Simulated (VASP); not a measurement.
# FeP: input slips in a magnetic run and what they do

Some runs on the magnet FeP get a fault in the input on purpose. Which of them show, and how? The starting structure is a measured crystal structure from the Crystallography Open Database. The reference starts from antiferromagnetic moments, in one pattern that fits into this cell.

Program: VASP 6.6.1. Level of theory: Kohn-Sham DFT with plane waves and PAW; PBEsol. Results are calculated unless marked as measured.

## Step 1: The structure

The structure is orthorhombic, space group Pnma (No. 62). The conventional cell has a = 5.187 Å, b = 3.093 Å, c = 5.793 Å, α = 90.00°, β = 90.00°, γ = 90.00°. Nearest to Fe lie 6 P at 2.26 to 2.35 Å. Nearest to P lie 6 Fe at 2.26 to 2.35 Å. Farther neighbours are not listed.

## Step 2: Reference run

The input, INCAR:

```
SYSTEM = FeP
PREC = Accurate
ENCUT = 400
EDIFF = 1E-06
NELM = 150
ISMEAR = 1
SIGMA = 0.15
LREAL = .FALSE.
ALGO = Normal
GGA = PS
NBANDS = 38
ISPIN = 2
MAGMOM = 3 -3 3 -3 0 0 0 0
LMAXMIX = 4
LORBIT = 11
LWAVE = .FALSE.
LCHARG = .FALSE.
KPAR = 4
```

The input, POSCAR:

```
FeP
1.0
    5.1870000000      0.0000000000      0.0000000000
    0.0000000000      3.0930000000      0.0000000000
    0.0000000000      0.0000000000      5.7930000000
Fe P
4 4
Direct
    0.4950000000      0.7500000000      0.3000000000
    0.5050000000      0.2500000000      0.7000000000
    0.0050000000      0.2500000000      0.8000000000
    0.9950000000      0.7500000000      0.2000000000
    0.3100000000      0.7500000000      0.9300000000
    0.6900000000      0.2500000000      0.0700000000
    0.1900000000      0.2500000000      0.4300000000
    0.8100000000      0.7500000000      0.5700000000
```

The input, KPOINTS:

```
Automatic mesh
0
Gamma
6 10 6
0 0 0
```

The projector-augmented-wave data sets are Fe and P (PBE family, release 64).

Command:

```
> mpirun -np 4 vasp_std
```

The program printed:

```text
[banner, memory and clock lines left out]
running    4 mpi-ranks, on    1 nodes
 distrk:  each k-point on    1 cores,    4 groups
 distr:  one band on    1 cores,    1 groups

 POSCAR found type information on POSCAR FeP
 POSCAR found :  2 types and       8 ions
|                                                                             |
|               ----> ADVICE to this user running VASP <----                  |
|                                                                             |
|     You enforced a specific xc type in the INCAR file but a different       |
|     [... a line on the potential file left out ...]
|     I HOPE YOU KNOW WHAT YOU ARE DOING!                                     |
|                                                                             |

 LDA part: xc-table for (Slater+PW92), standard interpolation
 POSCAR, INCAR and KPOINTS ok, starting setup
 FFT: planning ... GRIDC
 FFT: planning ... GRID_SOFT
 FFT: planning ... GRID
 WAVECAR not read
 entering main loop
       N       E                     dE             d eps       ncg     rms          rms(c)
DAV:   1     0.366970651072E+03    0.36697E+03   -0.18105E+04 14592   0.125E+03
DAV:   2    -0.330913494773E+02   -0.40006E+03   -0.38022E+03 14592   0.334E+02
DAV:   3    -0.688302674949E+02   -0.35739E+02   -0.33698E+02 17446   0.113E+02
DAV:   4    -0.708173521133E+02   -0.19871E+01   -0.19646E+01 19970   0.266E+01
DAV:   5    -0.708796133573E+02   -0.62261E-01   -0.62223E-01 20396   0.452E+00    0.355E+01
DAV:   6    -0.769411165416E+02   -0.60615E+01   -0.11612E+02 21490   0.133E+02    0.337E+01
DAV:   7    -0.643268820038E+02    0.12614E+02   -0.52067E+01 17456   0.107E+02    0.102E+01
DAV:   8    -0.647783268639E+02   -0.45144E+00   -0.74892E+00 18412   0.130E+01    0.469E+00
DAV:   9    -0.645936221301E+02    0.18470E+00   -0.61829E-01 22054   0.878E+00    0.178E+00
DAV:  10    -0.645927237489E+02    0.89838E-03   -0.51059E-02 16960   0.153E+00    0.884E-01
DAV:  11    -0.645872556261E+02    0.54681E-02   -0.64530E-03 23146   0.722E-01    0.203E-01
DAV:  12    -0.645872230513E+02    0.32575E-04   -0.78240E-04 20428   0.213E-01    0.117E-01
DAV:  13    -0.645872145340E+02    0.85173E-05   -0.49122E-05 20956   0.767E-02    0.731E-02
DAV:  14    -0.645872041672E+02    0.10367E-04   -0.33290E-05 22812   0.494E-02    0.316E-02
DAV:  15    -0.645872045953E+02   -0.42808E-06   -0.10946E-05 20002   0.291E-02    0.145E-02
DAV:  16    -0.645872051187E+02   -0.52339E-06   -0.22197E-06 11060   0.132E-02
   1 F= -.64587205E+02 E0= -.64590292E+02  d E =0.926054E-02  mag=    -0.0000
```

Elapsed: 3.9 min, on 4 MPI ranks of AMD EPYC 7R43, shared host; peak memory 1.5 GiB; 15 min of CPU time.

The logs omit lines about the potential files and the build; timing stands in the text.

Parts of OUTCAR (step 2):

```text
ion  position               nearest neighbor table
   1  0.495  0.750  0.300-   8 2.26   6 2.28   6 2.28   7 2.34   7 2.34   5 2.35   4 2.66   4 2.66
                             2 2.79   2 2.79
   2  0.505  0.250  0.700-   7 2.26   5 2.28   5 2.28   8 2.34   8 2.34   6 2.35   3 2.66   3 2.66
                             1 2.79   1 2.79
   3  0.005  0.250  0.800-   6 2.26   8 2.28   8 2.28   5 2.34   5 2.34   7 2.35   2 2.66   2 2.66
                             4 2.79   4 2.79
   4  0.995  0.750  0.200-   5 2.26   7 2.28   7 2.28   6 2.34   6 2.34   8 2.35   1 2.66   1 2.66
                             3 2.79   3 2.79
   5  0.310  0.750  0.930-   4 2.26   2 2.28   2 2.28   3 2.34   3 2.34   1 2.35   6 2.63   6 2.63

  LATTYP: Found a simple orthorhombic cell.
 ALAT       =     3.0930000000
 B/A-ratio  =     1.6770126091
 C/A-ratio  =     1.8729388943

 Subroutine GETGRP returns: Found  8 space group operations
 (whereof  2 operations were pure point group operations)

The static configuration has the point symmetry S_2 .
 The point group associated with its full space group is D_2h.

 Found     96 irreducible k-points:

   k-points           NKPTS =     96   k-points in BZ     NKDIM =     96   number of bands    NBANDS=     38

   dimension x,y,z NGX =    36 NGY =   20 NGZ =   40
   dimension x,y,z NGXF=    72 NGYF=   40 NGZF=   80

   ENCUT  =  400.0 eV  29.40 Ry    5.42 a.u.   8.46  5.04  9.45*2*pi/ulx,y,z

   NELECT =      52.0000    total number of electrons

 k-points in reciprocal lattice and weights: Automatic mesh
   0.00000000  0.00000000  0.00000000       0.003
   0.16666667  0.00000000  0.00000000       0.006
   0.33333333  0.00000000  0.00000000       0.006
   0.50000000  0.00000000  0.00000000       0.003
   0.00000000  0.10000000  0.00000000       0.006
   0.16666667  0.10000000  0.00000000       0.011
   0.33333333  0.10000000  0.00000000       0.011
   0.50000000  0.10000000  0.00000000       0.006
   0.00000000  0.20000000  0.00000000       0.006
[...]
0.33333333  0.50000000  0.50000000       0.006
   0.50000000  0.50000000  0.50000000       0.003

 average (electrostatic) potential at core
       1 -39.9611       2 -39.9611       3 -39.9611       4 -39.9611       5 -80.1179
       6 -80.1179       7 -80.1179       8 -80.1179

 E-fermi :   8.9854

 spin component 1
 k-point     1 :       0.0000    0.0000    0.0000
  band No.  band energies     occupation
    ...
     23       8.0943      1.00000
     24       8.4249      1.00000
     25       8.4645      1.00001
     26       8.8397      1.02192
     27       8.8757      0.97052
     28       9.5338     -0.00000
     29      10.6446     -0.00000
     30      10.7378     -0.00000
     31      11.9482     -0.00000
     32      12.0762      0.00000
    ...

 k-point     2 :       0.1667    0.0000    0.0000
  band No.  band energies     occupation
    ...
     22       8.1401      1.00000
     23       8.2696      1.00000
     24       8.4995      1.00002
     25       8.6335      1.00224
     26       8.8760      0.96984
     27       9.0185      0.31826
     28       9.5586     -0.00000
     29      10.8242     -0.00000
     30      10.8992     -0.00000
     31      11.5077     -0.00000
    ...

 k-point     3 :       0.3333    0.0000    0.0000
  band No.  band energies     occupation
    ...
     22       8.1226      1.00000
     23       8.3717      1.00000
     24       8.5434      1.00013
     25       8.6694      1.00557
     26       8.8013      1.03546
     27       9.6473     -0.00000
     28       9.8134     -0.00000
     29      10.5680     -0.00000
     30      11.1506     -0.00000
     31      11.6527     -0.00000
    ...

 k-point     4 :       0.5000    0.0000    0.0000
  band No.  band energies     occupation
    ...
     22       8.0036      1.00000
     23       8.5642      1.00026
     24       8.5670      1.00029
     25       8.6477      1.00327
     26       8.6579      1.00423
     27       9.8051     -0.00000
     28      10.0462     -0.00000
     29      10.7588     -0.00000
     30      10.8068     -0.00000
     31      11.5187     -0.00000
    ...

 k-point     5 :       0.0000    0.1000    0.0000
  band No.  band energies     occupation
    ...
     23       8.3884      1.00000
     24       8.4430      1.00000
     25       8.5557      1.00019
     26       8.7614      1.02793
     27       8.8783      0.96483
     28       9.5810     -0.00000
     29      10.6114     -0.00000
     30      10.8758     -0.00000
     31      11.3927     -0.00000
     32      11.6117     -0.00000
    ...

 k-point     6 :       0.1667    0.1000    0.0000
  band No.  band energies     occupation
    ...
     23       8.3147      1.00000
     24       8.5395      1.00011
     25       8.6594      1.00438
     26       8.8663      0.98851
     27       8.9458      0.71525
     28       9.6102     -0.00000
     29      10.8349     -0.00000
     30      10.9975     -0.00000
     31      11.3442     -0.00000
     32      11.5575     -0.00000
    ...

  Total       -7.2339160     -6.8347526     -7.3967228     -0.0000000      0.0000000      0.0000000
  in kB     -124.7051375   -117.8239786   -127.5117575     -0.0000000      0.0000000      0.0000000
  external PRESSURE =    -123.3469578 kB  Pullay stress =       0.0000000 kB

  energy-cutoff  :      400.00
  volume of cell :       92.94
      direct lattice vectors                 reciprocal lattice vectors
     5.187000000  0.000000000  0.000000000     0.192789666  0.000000000  0.000000000
     0.000000000  3.093000000  0.000000000     0.000000000  0.323310702  0.000000000
     0.000000000  0.000000000  5.793000000     0.000000000  0.000000000  0.172622130

 POSITION                                       TOTAL-FORCE (eV/Angst)
 -----------------------------------------------------------------------------------
      2.56756      2.31975      1.73790         0.177852      0.000000     -0.214389
      2.61944      0.77325      4.05510        -0.177852     -0.000000      0.214389
      0.02594      0.77325      4.63440        -0.177852     -0.000000     -0.214389
      5.16106      2.31975      1.15860         0.177852      0.000000      0.214389
      1.60797      2.31975      5.38749        -0.161948      0.000000      0.146832
      3.57903      0.77325      0.40551         0.161948     -0.000000     -0.146832
      0.98553      0.77325      2.49099         0.161948      0.000000      0.146832
      4.20147      2.31975      3.30201        -0.161948      0.000000     -0.146832
 -----------------------------------------------------------------------------------
    total drift:                                0.000000     -0.000000     -0.000000

  FREE ENERGIE OF THE ION-ELECTRON SYSTEM (eV)
  ---------------------------------------------------
  free  energy   TOTEN  =       -64.5872051187 eV

  energy  without entropy=      -64.5964656550  energy(sigma->0) =      -64.59029196

 total charge
# of ion       s       p       d       tot
------------------------------------------
    1        0.430   0.633   6.559   7.622
    2        0.430   0.633   6.559   7.622
    3        0.430   0.633   6.559   7.622
    4        0.430   0.633   6.559   7.622
    5        1.013   1.412   0.000   2.425
    6        1.013   1.412   0.000   2.425
    7        1.013   1.412   0.000   2.425
    8        1.013   1.412   0.000   2.425
--------------------------------------------------
tot          5.770   8.181  26.236  40.186

 magnetization (x)
# of ion       s       p       d       tot
------------------------------------------
    1        0.009   0.008   0.692   0.709
    2       -0.009  -0.008  -0.692  -0.709
    3        0.009   0.008   0.692   0.709
    4       -0.009  -0.008  -0.692  -0.709
    5        0.002  -0.001   0.000   0.001
    6       -0.002   0.001   0.000  -0.001
    7        0.002  -0.001   0.000   0.001
    8       -0.002   0.001   0.000  -0.001
--------------------------------------------------
tot          0.000   0.000   0.000   0.000

[... 1 further part left out ...]
```

The PAW data sets were made with PBE, which is usual practice but a small mismatch for other functionals. At this level the cell is under a tension of 12.3 GPa, so at these settings it is away from equilibrium.

Reference: the moments inside the Fe spheres have a mean size of 0.71 μB, and the cell carries 0.00 μB, with no gap.

## Step 3: Run with too few electronic steps

A slip made on purpose: too few electronic steps. Against step 2 the input has NELM = 5.

Changes to INCAR since step 2:

```diff
@@ -4,3 +4,3 @@
 EDIFF = 1E-06
-NELM = 150
+NELM = 5
 ISMEAR = 1
```

POSCAR is that of step 2.

KPOINTS is that of step 2.

Command:

```
> mpirun -np 4 vasp_std
```

The program printed:

```text
[banner, memory and clock lines left out]
running    4 mpi-ranks, on    1 nodes
[...]
[... a notice as in an earlier step ...]

 LDA part: xc-table for (Slater+PW92), standard interpolation
 POSCAR, INCAR and KPOINTS ok, starting setup
[...]
entering main loop
       N       E                     dE             d eps       ncg     rms          rms(c)
[... 4 cycles as in an earlier step ...]
DAV:   5    -0.708796133573E+02   -0.62261E-01   -0.62223E-01 20396   0.452E+00
|                                                                             |
|           W    W    AA    RRRRR   N    N  II  N    N   GGGG   !!!           |
|           W    W   A  A   R    R  NN   N  II  NN   N  G    G  !!!           |
|           W    W  A    A  R    R  N N  N  II  N N  N  G       !!!           |
|           W WW W  AAAAAA  RRRRR   N  N N  II  N  N N  G  GGG   !            |
|           WW  WW  A    A  R   R   N   NN  II  N   NN  G    G                |
|           W    W  A    A  R    R  N    N  II  N    N   GGGG   !!!           |
|                                                                             |
|     The electronic self-consistency was not achieved in the given           |
|     number of steps (NELM). The forces and other quantities evaluated       |
|     might not be reliable so examine the results carefully. If you find     |
|     spurious results, we suggest increasing NELM, if you were close to      |
|     convergence or switching to a different ALGO or adjusting the           |
|     density mixing parameters otherwise.                                    |
|                                                                             |

   1 F= -.70879613E+02 E0= -.70881922E+02  d E =0.692683E-02  mag=     0.0000
```

Elapsed: 37 s, on 4 MPI ranks; peak memory 1.5 GiB.

OUTCAR, selected parts (step 3):

```text
  Total     -189.8904009   -194.7988409   -196.2694345     -0.0000000      0.0000000      0.0000000
  in kB    -3273.5116976  -3358.1280658  -3383.4795586     -0.0000000      0.0000000      0.0000000
  external PRESSURE =   -3338.3731074 kB  Pullay stress =       0.0000000 kB

 POSITION                                       TOTAL-FORCE (eV/Angst)
 -----------------------------------------------------------------------------------
      2.56756      2.31975      1.73790        -0.119051     -0.000000     -0.133085
      2.61944      0.77325      4.05510         0.119051      0.000000      0.133085
      0.02594      0.77325      4.63440         0.119051      0.000000     -0.133085
      5.16106      2.31975      1.15860        -0.119051     -0.000000      0.133085
      1.60797      2.31975      5.38749        -0.322957     -0.000000      0.045441
      3.57903      0.77325      0.40551         0.322957     -0.000000     -0.045441
      0.98553      0.77325      2.49099         0.322957     -0.000000      0.045441
      4.20147      2.31975      3.30201        -0.322957     -0.000000     -0.045441
 -----------------------------------------------------------------------------------
    total drift:                                0.000000     -0.000000     -0.000000

  FREE ENERGIE OF THE ION-ELECTRON SYSTEM (eV)
  ---------------------------------------------------
  free  energy   TOTEN  =       -70.8796133573 eV

  energy  without entropy=      -70.8865401853  energy(sigma->0) =      -70.88192230

 magnetization (x)
# of ion       s       p       d       tot
------------------------------------------
    1        0.030   0.044   1.630   1.704
    2       -0.030  -0.044  -1.630  -1.704
    3        0.030   0.044   1.630   1.704
    4       -0.030  -0.044  -1.630  -1.704
    5        0.005  -0.007   0.000  -0.002
    6       -0.005   0.007   0.000   0.002
    7        0.005  -0.007   0.000  -0.002
    8       -0.005   0.007   0.000   0.002
--------------------------------------------------
tot          0.000   0.000   0.000   0.000

[... 2 parts as in an earlier step ...]

[... 1 further part left out ...]
[key lines of the parts left out:]
E-fermi :  11.0739
```

The electronic loop didn't reach EDIFF within its 5 cycles (NELM).

## Step 4: Run with a list of starting moments that is one short

A slip made on purpose: a list of starting moments that is one short. Against step 2 the input has MAGMOM = 1 1 1 1 1 1 1 (also changed: NELM).

Changes to INCAR since step 3:

```diff
@@ -4,3 +4,3 @@
 EDIFF = 1E-06
-NELM = 5
+NELM = 60
 ISMEAR = 1
@@ -12,3 +12,3 @@
 ISPIN = 2
-MAGMOM = 3 -3 3 -3 0 0 0 0
+MAGMOM = 1 1 1 1 1 1 1
 LMAXMIX = 4
```

POSCAR is that of step 3.

KPOINTS is that of step 3.

Command:

```
> mpirun -np 4 vasp_std
```

The program printed:

```text
running    4 mpi-ranks, on    1 nodes
[...]
-----------------------------------------------------------------------------
|                                                                             |
|     EEEEEEE  RRRRRR   RRRRRR   OOOOOOO  RRRRRR      ###     ###     ###     |
|     E        R     R  R     R  O     O  R     R     ###     ###     ###     |
|     E        R     R  R     R  O     O  R     R     ###     ###     ###     |
|     EEEEE    RRRRRR   RRRRRR   O     O  RRRRRR       #       #       #      |
|     E        R   R    R   R    O     O  R   R                               |
|     E        R    R   R    R   O     O  R    R      ###     ###     ###     |
|     EEEEEEE  R     R  R     R  OOOOOOO  R     R     ###     ###     ###     |
|                                                                             |
|     ERROR: You have set 7 value(s) for MAGMOM; however for                  |
|     spin-polarized calculations (ISPIN=2), MAGMOM has to be a list of       |
|     NIONS values. NIONS=8 in your calculation.                              |
|                                                                             |
|       ---->  I REFUSE TO CONTINUE WITH THIS SICK JOB ... BYE!!! <----       |
|                                                                             |
 -----------------------------------------------------------------------------

1
1
1
1
```

Elapsed: 3.6 s, on 4 MPI ranks.

VASP stopped with this message: “ERROR: You have set 7 value(s) for MAGMOM; however for spin-polarized calculations (ISPIN=2), MAGMOM has to be a list of NIONS values. NIONS=8 in your calculation”.

(Part 1 of 2 ends here.)

[Lines on the potential files, build, host, timing and source positions are cut from VASP's logs without a mark.]

[Logs are printed without paths, hosts, clocks, repeated set-up lines and the standing remarks that a program may print on its own settings, such as how far it seeks lower states.]

[Hosts, paths, dates, database ids (printed as entryN), source tags and the programs' standing remarks are cut or masked in the printed files.]
